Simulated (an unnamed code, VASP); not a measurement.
# Cross-check of HfO2 between VASP and the unnamed code

One calculation is typed for both programs; each brings its own data sets. How far apart do they land? The cell is taken from a series of runs on this material, whose earlier steps may have relaxed, scaled, displaced or heated it; both programs get it as it stands.

Calculated with the unnamed code; plane waves, with VASP 6.6.1 beside it; PBEsol.

### Step 1. The starting structure

Symmetry: Fm-3m, No. 225, cubic system. Conventional cell: a = 5.143 Å, b = 5.143 Å, c = 5.143 Å, α = 90.00°, β = 90.00°, γ = 90.00°. O has 4 Hf at 2.23 Å nearest. Hf has 8 O at 2.23 Å nearest. Farther neighbours and most contacts between anions are not listed.

As a file:

```cif
data_structure
_symmetry_space_group_name_H-M 'Fm-3m'
_symmetry_Int_Tables_number 225
_cell_length_a 5.1434
_cell_length_b 5.1434
_cell_length_c 5.1434
_cell_angle_alpha 90.000
_cell_angle_beta 90.000
_cell_angle_gamma 90.000
_cell_volume 136.07
loop_
_atom_site_label
_atom_site_type_symbol
_atom_site_symmetry_multiplicity
_atom_site_Wyckoff_symbol
_atom_site_fract_x
_atom_site_fract_y
_atom_site_fract_z
_atom_site_occupancy
O1 O 8 c 0.25000 0.75000 0.75000 1
Hf1 Hf 4 a 0.00000 0.00000 0.00000 1
```

### Step 2. The unnamed code: single point, PBEsol

The unnamed code runs on its PAW soft_1 files.

A single point takes one fixed geometry, so differences don't come from the geometry; what else differs is listed under the comparison.

input.yaml

```yaml
crystal:
  lattice:
    - [0.0, 2.571722979, 2.571722979]
    - [2.571722979, 0.0, 2.571722979]
    - [2.571722979, 2.571722979, 0.0]
  atoms:
    - { symbol: O, position: [0.25, 0.25, 0.25] }
    - { symbol: O, position: [0.75, 0.75, 0.75] }
    - { symbol: Hf, position: [0.0, 0.0, 0.0] }
kpoints:
  mp_grid: { grid: [8, 8, 8] }
hamiltonian:
  xc: pbesol
  pseudopotentials: { kind: paw, paw: { folder: soft_1 }, xc_functional: pbe }
scf:
  occupations: { method: fixed }
output:
  forces: true
  stress: true
  eigenvalues: true
```

Launch:

```bash
$ dft run input.yaml --threads 4 --pin off --max-ram 10240MiB --backend cpu --events-out ev --progress --plain --runs-dir out
```

Numbers of over 12 decimals in the logs are rounded to 6 here.

The program printed:

```text
Engine: dft, x86_64-unknown-linux-gnu
Pseudopotentials: kind: paw
Pseudopotential: O, paw, valence charge 6, recommended cutoff 420 eV (normal), soft_1/O.paw
Pseudopotential: Hf, paw, valence charge 26, recommended cutoff 420 eV (normal), soft_1/Hf.paw
Functional definition: PBEsol
  exchange = pbesol_x
  correlation = pbesol_c
Crystal: 3 atoms, lattice volume = 34.018 Å³
Basis set: ecut = 420 eV, 645 PW (Γ), exchange–correlation on 50×50×50 points (8 copies of the dense FFT grid, shifted against one another)
Bands: 23, of which v1, the nominal top of the filled ones, is band 19 counted from 1 (18 counted from 0)
Symmetry: 48 space group operations
Space group: Fm-3m (ITA 225), of the structure as read, at distance tolerance 3.2e-5 Å
k-points: 29 of 512
Non-local potential: O, projectors of the file, l = 0: 2, l = 1: 2, l = 2: 1
Non-local potential: Hf, projectors of the file, l = 0: 3, l = 1: 2, l = 2: 2, l = 3: 3
PAW form: soft (Blöchl's): semilocal exchange-correlation on the pseudo side does not see the compensation charge
PAW frozen core: O, regenerated for the run's functional, and the local potential with it (the file was generated under x = pbe(κ = 0.804, μ = 0.219515), c = pbe(β = 0.066725))
PAW frozen core: Hf, regenerated for the run's functional, and the local potential with it (the file was generated under x = pbe(κ = 0.804, μ = 0.219515), c = pbe(β = 0.066725))
PAW one-centre angular grid: O, 110 points (default); XC on 64 Gauss nodes
PAW one-centre angular grid: Hf, 590 points (default); XC on 64 Gauss nodes
Initial density: superposition of atomic densities (chi_scale 0.1, normalization cell, long waves kept (reshape's long-wave potential 0.00 eV rms))
Initial wavefunctions: pseudopotential atomic-orbital guess
Functional: x = pbesol(κ = 0.804, μ = 0.123457), c = pbesol(β = 0.046)
SCF iter   1: F=—  HF=-16726.339804 eV  |F-HF|=—  |Δ(HF+E_count)|=         —  Δρ=9.08e-2  dr2=2.00e0  ethr=3.10e-3  ⟨swp⟩=4.0  Hψ=2177  notcnv=0  defer=57
preconditioner: auto → none  [insulator: Δε(μ)=2.812 eV  Ē_g=18.970 eV  n_scr=14 (ndim 8)  ℏωp=38.2 eV  f_vac=0.004  ε∞_Penn≈5.1]
SCF iter   2: F=—  HF=-16725.895653 eV  |F-HF|=—  |Δ(HF+E_count)|=   4.44e-1  Δρ=4.23e-2  dr2=5.76e-1  ethr=3.10e-3  ⟨swp⟩=2.0  Hψ=1567  notcnv=0  defer=43
SCF iter   3: F=—  HF=-16725.769300 eV  |F-HF|=—  |Δ(HF+E_count)|=   1.26e-1  Δρ=2.59e-2  dr2=1.11e-1  ethr=1.52e-3  ⟨swp⟩=2.0  Hψ=1154  notcnv=0  defer=58
SCF iter   4: F=—  HF=-16725.763053 eV  |F-HF|=—  |Δ(HF+E_count)|=   6.25e-3  Δρ=1.03e-2  dr2=1.76e-2  ethr=2.91e-4  ⟨swp⟩=2.0  Hψ=931  notcnv=0  defer=58
SCF iter   5: F=—  HF=-16725.764307 eV  |F-HF|=—  |Δ(HF+E_count)|=   1.25e-3  Δρ=3.48e-3  dr2=1.65e-3  ethr=4.63e-5  ⟨swp⟩=2.0  Hψ=1284  notcnv=0  defer=58
SCF iter   6: F=—  HF=-16725.764442 eV  |F-HF|=—  |Δ(HF+E_count)|=   1.35e-4  Δρ=4.93e-4  dr2=2.99e-5  ethr=4.33e-6  ⟨swp⟩=2.0  Hψ=1102  notcnv=0  defer=58
SCF iter   7: F=—  HF=-16725.764486 eV  |F-HF|=—  |Δ(HF+E_count)|=   4.40e-5  Δρ=4.26e-5  dr2=2.83e-7  ethr=7.88e-8  ⟨swp⟩=2.3  Hψ=1073  notcnv=0  defer=2
SCF iter   8: F=-16725.764486 eV  HF=-16725.764486 eV  |F-HF|=1.30e-9  |Δ(HF+E_count)|=   1.64e-7  Δρ=4.24e-6  dr2=2.49e-9  ethr=2.63e-10  ⟨swp⟩=7.0  Hψ=3465  notcnv=0
SCF 1 converged in 8 iterations: F = -16725.764486 eV  dr2 = 2.49e-9
  greatest PAW one-centre occupation: 0.999 electrons in one spin orbital (limit 2), on the Hf atom at site 2 (counted from 0), in its partial waves of l = 3
SCF converged after 8 iterations
Free energy (F): -16725.764486 eV
Harris-Foulkes:  -16725.764486 eV  (|F-HF|=1.30e-9)
Internal energy: -16725.764486 eV  (E = F + TS)
E sigma→0 (E₀):  -16725.764486 eV
Fermi energy:    13.865177 eV
--- Per-component energies (eV) ---
  E_band       = -31.526042
  E_kinetic    = 737.269514
  E_local      = -7105.633154  (includes V_loc(G=0)·N_el)
  E_nonlocal   = 175.348907
  E_hartree    = 3372.380604
  E_xc         = -404.513139
  E_vxc        = -434.265801  (∫ρ·V_xc dr)
  E_paw        = -7891.037299  (= ΣΔE_a)
  E_vpaw       = -149.010068  (= ΣTr[D̂ρ^β])
  E_aug_tail   = 0.001791  (compensation charges beyond the density's cutoff)
  E_ewald      = -5610.903342
  E_core_change = 1.321632  (= ΣΔE_core)
  E_smearing   = -0.000000  (= −TS)
  E_closure    = 0.000000  (closes the sum)
  Σ components = -16725.764486   (vs F -16725.764486, Δ=0.00e0)
--- Forces (eV/Å), atoms counted from 1 ---
  atom   1  O     -0.00000000    -0.00000000     0.00000000
  atom   2  O      0.00000000    -0.00000000    -0.00000000
  atom   3  Hf    -0.00000000     0.00000000     0.00000000
  max |Σ_I F_I| component: 1.73e-18 eV/Å
--- Stress (GPa, compression-positive) ---
      -13.630714       0.000000       0.000000
        0.000000     -13.630714      -0.000000
       -0.000000      -0.000000     -13.630714
  P = ⅓ Tr σ = -13.6307 GPa (-136.307 kbar)
--- Band table (eV; the first three rows and the last of 29) ---
  k-point 0: bands = [... 15 lower, 8.6805, 13.2592, 13.2592, 13.2592, 17.5511, 17.5511, 19.1259, 23.7604]
  k-point 1: bands = [... 15 lower, 9.0811, 12.7896, 12.9827, 12.9827, 17.8217, 17.8217, 19.7481, 23.1003]
  k-point 2: bands = [... 15 lower, 10.0088, 11.8745, 12.4738, 12.4738, 18.2253, 18.2253, 20.4656, 22.5577]
  k-point 28: bands = [... 15 lower, 11.3375, 11.3375, 12.4750, 13.6659, 18.4248, 18.7404, 20.5337, 20.5337]
```

It took 0.9 s on 4 threads of AMD EPYC 7B13 (Zen 3), shared host; peak memory 0.35 GiB.

The run ends at a pressure of -13.63 GPa.

### Step 3. VASP: single point, PBEsol

The same cell, functional and mesh now go to VASP, with its own data sets.

Lines of VASP's logs that name or quote its potential files are left out.

INCAR

```
SYSTEM = HfO2
PREC = Accurate
ENCUT = 600
EDIFF = 1E-06
NELM = 120
ISMEAR = 0
SIGMA = 0.01
LREAL = .FALSE.
ALGO = Normal
GGA = PS
NBANDS = 17
LASPH = .TRUE.
LORBIT = 11
LWAVE = .FALSE.
LCHARG = .FALSE.
ISIF = 2
GGA_COMPAT = .FALSE.
EFERMI = MIDGAP
```

POSCAR

```
HfO2
1.0
    0.0000000000      2.5717229790      2.5717229790
    2.5717229790      0.0000000000      2.5717229790
    2.5717229790      2.5717229790      0.0000000000
O Hf
2 1
Direct
    0.2500000000      0.2500000000      0.2500000000
    0.7500000000      0.7500000000      0.7500000000
    0.0000000000      0.0000000000      0.0000000000
```

KPOINTS

```
Automatic mesh
0
Gamma
8 8 8
0 0 0
```

The projector-augmented-wave data sets are O and Hf_pv (PBE family, release 64).

Launch:

```bash
$ mpirun -np 1 vasp_std
```

The program printed:

```text
[banner, memory and clock lines left out]
running    1 mpi-ranks, on    1 nodes
 distrk:  each k-point on    1 cores,    1 groups
 distr:  one band on    1 cores,    1 groups

 POSCAR found type information on POSCAR O Hf
 POSCAR found :  2 types and       3 ions
|                                                                             |
|               ----> ADVICE to this user running VASP <----                  |
|                                                                             |
|     You enforced a specific xc type in the INCAR file but a different       |
|     [... a line on the potential file left out ...]
|     I HOPE YOU KNOW WHAT YOU ARE DOING!                                     |
|                                                                             |

 LDA part: xc-table for (Slater+PW92), standard interpolation
 POSCAR, INCAR and KPOINTS ok, starting setup
 FFT: planning ... GRIDC
 FFT: planning ... GRID_SOFT
 FFT: planning ... GRID
 WAVECAR not read
 entering main loop
       N       E                     dE             d eps       ncg     rms          rms(c)
DAV:   1     0.995264284984E+02    0.99526E+02   -0.13863E+04   986   0.143E+03
DAV:   2    -0.326437484402E+02   -0.13217E+03   -0.12942E+03  1289   0.309E+02
DAV:   3    -0.368216970299E+02   -0.41779E+01   -0.41673E+01  1111   0.500E+01
DAV:   4    -0.368471459521E+02   -0.25449E-01   -0.25444E-01  1331   0.435E+00
DAV:   5    -0.368473187852E+02   -0.17283E-03   -0.17283E-03  1135   0.324E-01    0.448E+01
DAV:   6    -0.317209589493E+02    0.51264E+01   -0.21572E+01  1026   0.319E+01    0.397E+01
DAV:   7    -0.315718959422E+02    0.14906E+00   -0.77500E-01  1087   0.731E+00    0.278E+01
DAV:   8    -0.315340216002E+02    0.37874E-01   -0.34255E-01  1018   0.538E+00    0.828E+00
DAV:   9    -0.315103343864E+02    0.23687E-01   -0.67642E-02  1029   0.229E+00    0.247E+00
DAV:  10    -0.315103117566E+02    0.22630E-04   -0.34596E-03  1184   0.450E-01    0.156E-01
DAV:  11    -0.315102922923E+02    0.19464E-04   -0.17720E-04  1107   0.107E-01    0.170E-01
DAV:  12    -0.315102984265E+02   -0.61342E-05   -0.31902E-05  1122   0.404E-02    0.388E-02
DAV:  13    -0.315102989154E+02   -0.48883E-06   -0.84011E-07   911   0.785E-03
   1 F= -.31510299E+02 E0= -.31510299E+02  d E =0.000000E+00
```

From OUTCAR (step 3):

```text
ion  position               nearest neighbor table
   1  0.250  0.250  0.250-   3 2.23   3 2.23   3 2.23   3 2.23
   2  0.750  0.750  0.750-   3 2.23   3 2.23   3 2.23   3 2.23
   3  0.000  0.000  0.000-   2 2.23   2 2.23   2 2.23   1 2.23   2 2.23   1 2.23   1 2.23   1 2.23

  LATTYP: Found a face centered cubic cell.
 ALAT       =     5.1434459580

 Subroutine GETGRP returns: Found 48 space group operations
 (whereof 48 operations were pure point group operations)

The static configuration has the point symmetry O_h .

 Found     29 irreducible k-points:

   k-points           NKPTS =     29   k-points in BZ     NKDIM =     29   number of bands    NBANDS=     17

   dimension x,y,z NGX =    30 NGY =   30 NGZ =   30
   dimension x,y,z NGXF=    60 NGYF=   60 NGZF=   60

   ENCUT  =  600.0 eV  44.10 Ry    6.64 a.u.   7.26  7.26  7.26*2*pi/ulx,y,z

   NELECT =      22.0000    total number of electrons

 k-points in reciprocal lattice and weights: Automatic mesh
   0.00000000  0.00000000  0.00000000       0.002
   0.12500000  0.00000000  0.00000000       0.016
   0.25000000  0.00000000  0.00000000       0.016
   0.37500000  0.00000000  0.00000000       0.016
   0.50000000  0.00000000  0.00000000       0.008
   0.12500000  0.12500000  0.00000000       0.012
   0.25000000  0.12500000  0.00000000       0.047
   0.37500000  0.12500000  0.00000000       0.047
   0.50000000  0.12500000  0.00000000       0.047
[...]
-0.37500000  0.50000000  0.12500000       0.023
  -0.25000000  0.50000000  0.25000000       0.012

 average (electrostatic) potential at core
       1 -69.9183       2 -69.9183       3 -37.7425

 E-fermi :   5.5465

 k-point     1 :       0.0000    0.0000    0.0000
  band No.  band energies     occupation
    ...
      7      -1.3728      2.00000
      8      -1.3728      2.00000
      9       3.1704      2.00000
     10       3.1704      2.00000
     11       3.1704      2.00000
     12       7.4455      0.00000
     13       7.4455      0.00000
     14       9.0742      0.00000
     15      13.6514      0.00000
     16      13.6514      0.00000
    ...

 k-point     2 :       0.1250    0.0000    0.0000
  band No.  band energies     occupation
    ...
      7      -1.2294      2.00000
      8      -0.9854      2.00000
      9       2.7036      2.00000
     10       2.8958      2.00000
     11       2.8958      2.00000
     12       7.7177      0.00000
     13       7.7177      0.00000
     14       9.6985      0.00000
     15      12.9927      0.00000
     16      13.4048      0.00000
    ...

 k-point     3 :       0.2500    0.0000    0.0000
  band No.  band energies     occupation
    ...
      7      -0.8733      2.00000
      8      -0.0779      2.00000
      9       1.7980      2.00000
     10       2.3896      2.00000
     11       2.3896      2.00000
     12       8.1236      0.00000
     13       8.1236      0.00000
     14      10.3998      0.00000
     15      12.4668      0.00000
     16      12.9597      0.00000
    ...

  Total       -3.6392033     -3.6392033     -3.6392033     -0.0000000      0.0000000      0.0000000
  in kB     -171.4013955   -171.4013955   -171.4013955     -0.0000000      0.0000000      0.0000000
  external PRESSURE =    -171.4013955 kB  Pullay stress =       0.0000000 kB

  energy-cutoff  :      600.00
  volume of cell :       34.02
      direct lattice vectors                 reciprocal lattice vectors
     0.000000000  2.571722979  2.571722979    -0.194422185  0.194422185  0.194422185
     2.571722979  0.000000000  2.571722979     0.194422185 -0.194422185  0.194422185
     2.571722979  2.571722979  0.000000000     0.194422185  0.194422185 -0.194422185

 POSITION                                       TOTAL-FORCE (eV/Angst)
 -----------------------------------------------------------------------------------
      1.28586      1.28586      1.28586         0.000000      0.000000     -0.000000
      3.85758      3.85758      3.85758        -0.000000     -0.000000      0.000000
      0.00000      0.00000      0.00000        -0.000000     -0.000000     -0.000000
 -----------------------------------------------------------------------------------
    total drift:                                0.000000     -0.000000      0.000000

  FREE ENERGIE OF THE ION-ELECTRON SYSTEM (eV)
  ---------------------------------------------------
  free  energy   TOTEN  =       -31.5102989154 eV

  energy  without entropy=      -31.5102989154  energy(sigma->0) =      -31.51029892

 total charge
# of ion       s       p       d       tot
------------------------------------------
    1        1.550   3.506   0.000   5.056
    2        1.550   3.506   0.000   5.056
    3        0.284   6.531   1.312   8.128
--------------------------------------------------
tot          3.385  13.543   1.312  18.240

[... 3 further parts left out ...]
```

The run ends at a pressure of -17.14 GPa.

### Step 4. Comparison

Known differences besides the potentials themselves: fixed occupations in the unnamed code, narrow Gaussian smearing in VASP; the data sets hold 38 valence electrons in the unnamed code (on its PAW soft_1 files) and 22 in VASP; the cutoff is 420 eV in the unnamed code and 600 eV in VASP; the unnamed code makes its cores anew for this functional, VASP keeps those of its PBE data sets. Total energies have different zeros and are not compared.

The two programs side by side:

```csv
quantity,unnamed code,VASP,difference
pressure (GPa),-13.63,-17.14,+3.51
gap on the k mesh (eV),3.551,3.561,-0.010
```

A gap on the mesh is an upper bound, since the band edges may lie between its points; neither run holds spin-orbit coupling, which can move the band edges of a compound of Hf.

### Step 5. Further runs

Further runs change the set-up of one program: the unnamed code's method, potentials or start, or VASP's data sets, cutoff or form of LDA. The table gives the unnamed code less VASP for each quantity, since a change that brings one quantity closer may part another.

| run | pressure (GPa) | gap on the k mesh (eV) |
| --- | --- | --- |
| as above | 3.5 | -0.0096 |
| VASP with the data sets O and Hf_sv | 2.6 | -0.022 |

### Step 6. Summary of results

```yaml
difference_in_pressure_single_point_pbesol: 3.5 GPa
```

The difference in pressure is 3.5 GPa (single point, PBEsol), beyond the 1 GPa picked in this series as the mark of a large difference. The data sets hold unlike numbers of valence electrons (38 in the unnamed code and 22 in VASP), so part of the differences may come from the potentials. Single point, PBEsol, VASP with the data sets O and Hf_sv: the difference in pressure goes from 3.5 to 2.6 GPa; the difference in gap on the k mesh goes from -0.0096 to -0.022 eV. Such differences can come from data sets, numerical settings and the points named under the comparisons, not from the functional's error against experiment.

[Lines on the potential files, build, host, timing and source positions are cut from VASP's logs without a mark.]

[Logs are printed without paths, hosts, clocks, repeated set-up lines and the standing remarks that a program may print on its own settings, such as how far it seeks lower states.]

[Hosts, paths, dates, database ids (printed as entryN), source tags and the programs' standing remarks are cut or masked in the printed files.]

[VASP runs that did not converge can be left out without a line of their own.]
